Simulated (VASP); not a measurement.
# Sr2MgAl3: Sr into a neighbouring Sr vacancy, part 2 of 5

Wanted: the minimum-energy path in Sr2MgAl3 for this move: Sr into a neighbouring Sr vacancy. The start is a cell from a database of measured crystal structures.

VASP 6.6.1; PBEsol; plane waves and PAW (Sr_sv, Al, Mg).

Still holding for the runs below: The k-mesh is coarse for a metal.

So far. Step 2 (Relax the host): The run ended after 13 ionic steps, 1.535 eV below its first step, once forces and stress met EDIFFG = -0.03. Step 2 (Relax the host): An edge changed by 7 % against the database cell. In a metal the coarse mesh may share the blame. The relaxed cell has a = 5.954, c = 9.460 Å (conventional setting).

## (3) Relax the host again, on a new basis

The volume changed by more than 5 %, so the plane waves of the start no longer fit; a second relaxation removes that error.

INCAR reads:

```
SYSTEM = Sr2MgAl3
PREC = Normal
ENCUT = 350
EDIFF = 1E-05
NELM = 120
ISMEAR = 1
SIGMA = 0.15
LREAL = Auto
ALGO = Fast
GGA = PS
NBANDS = 43
LORBIT = 11
LWAVE = .FALSE.
LCHARG = .FALSE.
NCORE = 3
LASPH = .TRUE.
IBRION = 2
NSW = 30
ISIF = 3
EDIFFG = -0.03
POTIM = 0.4
```

POSCAR reads:

```
Sr2MgAl3
1.0
    5.9542640549      0.0000000000      0.0000000000
   -2.9771320275      5.1565439324      0.0000000000
    0.0000000000      0.0000000000      9.4600426309
Sr Al Mg
4 6 2
Direct
    0.6666666667      0.3333333333      0.9309833269
    0.3333333333      0.6666666667      0.4309833269
    0.6666666667      0.3333333333      0.5690166731
    0.3333333333      0.6666666667      0.0690166731
    0.6528469345      0.8264234673      0.7500000000
    0.8264234673      0.1735765327      0.2500000000
    0.1735765327      0.3471530655      0.7500000000
    0.3471530655      0.1735765327      0.2500000000
    0.1735765327      0.8264234673      0.7500000000
    0.8264234673      0.6528469345      0.2500000000
    0.0000000000      0.0000000000      0.5000000000
    0.0000000000      0.0000000000      0.0000000000
```

KPOINTS reads:

```
Automatic mesh
0
Gamma
3 3 2
0 0 0
```

The projector-augmented-wave data sets are Sr_sv, Al and Mg (PBE family, release 64).

Launch:

```bash
$ mpirun -np 3 vasp_std
```

Log:

```text
[banner, memory and clock lines left out]
running    3 mpi-ranks, on    1 nodes
 distrk:  each k-point on    3 cores,    1 groups
 distr:  one band on    3 cores,    1 groups

 POSCAR found type information on POSCAR SrAlMg
 POSCAR found :  3 types and      12 ions
 [... a notice as in an earlier step ...]

 LDA part: xc-table for (Slater+PW92), standard interpolation
 POSCAR, INCAR and KPOINTS ok, starting setup
 FFT: planning ... GRIDC
 FFT: planning ... GRID_SOFT
 FFT: planning ... GRID
 WAVECAR not read
 entering main loop
       N       E                     dE             d eps       ncg     rms          rms(c)
DAV:   1     0.254874558918E+03    0.25487E+03   -0.21278E+04   524   0.902E+02
DAV:   2    -0.124022996022E+02   -0.26728E+03   -0.25842E+03   609   0.220E+02
DAV:   3    -0.360791019492E+02   -0.23677E+02   -0.23385E+02   781   0.486E+01
DAV:   4    -0.376188984175E+02   -0.15398E+01   -0.15351E+01   752   0.116E+01
DAV:   5    -0.376663293828E+02   -0.47431E-01   -0.47421E-01   720   0.205E+00    0.385E+01
RMM:   6    -0.373404473329E+02    0.32588E+00   -0.34435E-01   527   0.187E+00    0.226E+01
RMM:   7    -0.372365546057E+02    0.10389E+00   -0.50160E-01   576   0.257E+00    0.668E-01
RMM:   8    -0.372276371624E+02    0.89174E-02   -0.86796E-02   586   0.913E-01    0.274E-01
RMM:   9    -0.372303713848E+02   -0.27342E-02   -0.28140E-02   710   0.412E-01    0.269E-01
RMM:  10    -0.372312637865E+02   -0.89240E-03   -0.91492E-03   780   0.186E-01    0.238E-01
RMM:  11    -0.372313562202E+02   -0.92434E-04   -0.24575E-03   665   0.124E-01    0.882E-02
RMM:  12    -0.372314617432E+02   -0.10552E-03   -0.11944E-03   671   0.860E-02    0.323E-02
RMM:  13    -0.372315043709E+02   -0.42628E-04   -0.52935E-04   627   0.500E-02    0.294E-02
RMM:  14    -0.372315185680E+02   -0.14197E-04   -0.16547E-04   511   0.292E-02    0.280E-02
RMM:  15    -0.372315256720E+02   -0.71040E-05   -0.86622E-05   474   0.223E-02
   1 F= -.37231526E+02 E0= -.37227931E+02  d E =-.372315E+02
 curvature:   0.00 expect dE= 0.000E+00 dE for cont linesearch  0.000E+00
 trial: gam= 0.00000 g(F)=  0.787E-04 g(S)=  0.252E-03 ort = 0.000E+00 (trialstep = 0.100E+01)
 search vector abs. value=  0.331E-03
 reached required accuracy - stopping structural energy minimisation
```

It took 7 s on 3 MPI ranks of Intel Xeon 6975P-C (Granite Rapids), shared host; peak memory 0.38 GiB.

OUTCAR, selected parts (step 3):

```text
  LATTYP: Found a hexagonal cell.
 ALAT       =     5.9542640549
 C/A-ratio  =     1.5887845322

 Found      6 irreducible k-points:

   dimension x,y,z NGX =    28 NGY =   28 NGZ =   48
   dimension x,y,z NGXF=    56 NGYF=   56 NGZF=   96

   ENCUT  =  350.0 eV  25.72 Ry    5.07 a.u.   9.08  9.08 14.43*2*pi/ulx,y,z

   NELECT =      62.0000    total number of electrons

 E-fermi :   4.1977

 k-point     1 :       0.0000    0.0000    0.0000
  band No.  band energies     occupation
    ...
     28       2.7275      2.00000
     29       3.0676      2.00000
     30       3.0676      2.00000
     31       3.4237      2.00000
     32       3.4237      2.00000
     33       4.3628     -0.06532
     34       4.9534     -0.00000
     35       4.9534     -0.00000
     36       5.2674     -0.00000
     37       5.8728     -0.00000
    ...

 k-point     2 :       0.3333    0.0000    0.0000
  band No.  band energies     occupation
    ...
     28       3.7735      2.00047
     29       3.8845      2.01189
     30       3.9585      2.04659
     31       4.1129      1.80776
     32       4.1966      1.01276
     33       4.6596     -0.00012
     34       4.7994     -0.00000
     35       5.1538     -0.00000
     36       5.8407     -0.00000
     37       5.9608     -0.00000
    ...

  Total        0.1365740      0.1365740      0.2029863     -0.0000000      0.0000000      0.0000000
  in kB        0.7533534      0.7533534      1.1196887     -0.0000000      0.0000000      0.0000000
  external PRESSURE =       0.8754652 kB  Pullay stress =       0.0000000 kB

  energy-cutoff  :      350.00
  volume of cell :      290.46
      direct lattice vectors                 reciprocal lattice vectors
     5.954264055  0.000000000  0.000000000     0.167946868  0.096964170  0.000000000
    -2.977132028  5.156543932  0.000000000     0.000000000  0.193928339  0.000000000
     0.000000000  0.000000000  9.460042631     0.000000000  0.000000000  0.105707769

 POSITION                                       TOTAL-FORCE (eV/Angst)
 -----------------------------------------------------------------------------------
      2.97713      1.71885      8.80714        -0.000000      0.000000     -0.005488
     -0.00000      3.43770      4.07712        -0.000000     -0.000000     -0.005488
      2.97713      1.71885      5.38292        -0.000000      0.000000      0.005488
     -0.00000      3.43770      0.65290        -0.000000     -0.000000      0.005488
      1.42685      4.26149      7.09503         0.015490      0.008943     -0.000000
      4.40398      0.89506      2.36501         0.015490     -0.008943     -0.000000
     -0.00000      1.79011      7.09503         0.000000     -0.017887     -0.000000
      1.55028      0.89506      2.36501        -0.015490     -0.008943     -0.000000
     -1.42685      4.26149      7.09503        -0.015490      0.008943     -0.000000
      2.97713      3.36643      2.36501        -0.000000      0.017887     -0.000000
      0.00000      0.00000      4.73002        -0.000000      0.000000     -0.000000
      0.00000      0.00000      0.00000        -0.000000      0.000000     -0.000000
 -----------------------------------------------------------------------------------
    total drift:                                0.000000     -0.000000     -0.000000

  FREE ENERGIE OF THE ION-ELECTRON SYSTEM (eV)
  ---------------------------------------------------
  free  energy   TOTEN  =       -37.2315256720 eV

  energy  without entropy=      -37.2207426543  energy(sigma->0) =      -37.22793133

 total charge
# of ion       s       p       d       tot
------------------------------------------
    1        2.030   5.722   0.292   8.043
    2        2.030   5.722   0.292   8.043
    3        2.030   5.722   0.292   8.043
    4        2.030   5.722   0.292   8.043
    5        0.432   0.342   0.000   0.775
    6        0.432   0.342   0.000   0.775
    7        0.432   0.342   0.000   0.775
    8        0.432   0.342   0.000   0.775
    9        0.432   0.342   0.000   0.775
   10        0.432   0.342   0.000   0.775
   11        0.195   0.160   0.014   0.369
   12        0.195   0.160   0.014   0.369
--------------------------------------------------
tot         11.102  25.262   1.195  37.559

[... 4 parts as in an earlier step ...]

[... 7 further parts left out ...]
```

Little changed from the start: no atom moved by 0.005 Å and no cell edge by 0.1 %.

Numbers from this step:

* electronic cycles: 15
* free energy (TOTEN): -37.23 eV
* energy at zero smearing: -37.23 eV
* Fermi energy: 4.198 eV

The start already met the threshold, so nothing moved.

(Part 2 of 5 ends here.)

[Lines on the potential files, build, host, timing and source positions are cut from VASP's logs without a mark.]

[Logs are printed without paths, hosts, clocks, repeated set-up lines and the standing remarks that a program may print on its own settings, such as how far it seeks lower states.]

[Hosts, paths, dates, database ids (printed as entryN), source tags and the programs' standing remarks are cut or masked in the printed files.]

[Runs that stopped without an error message from VASP are left out.]
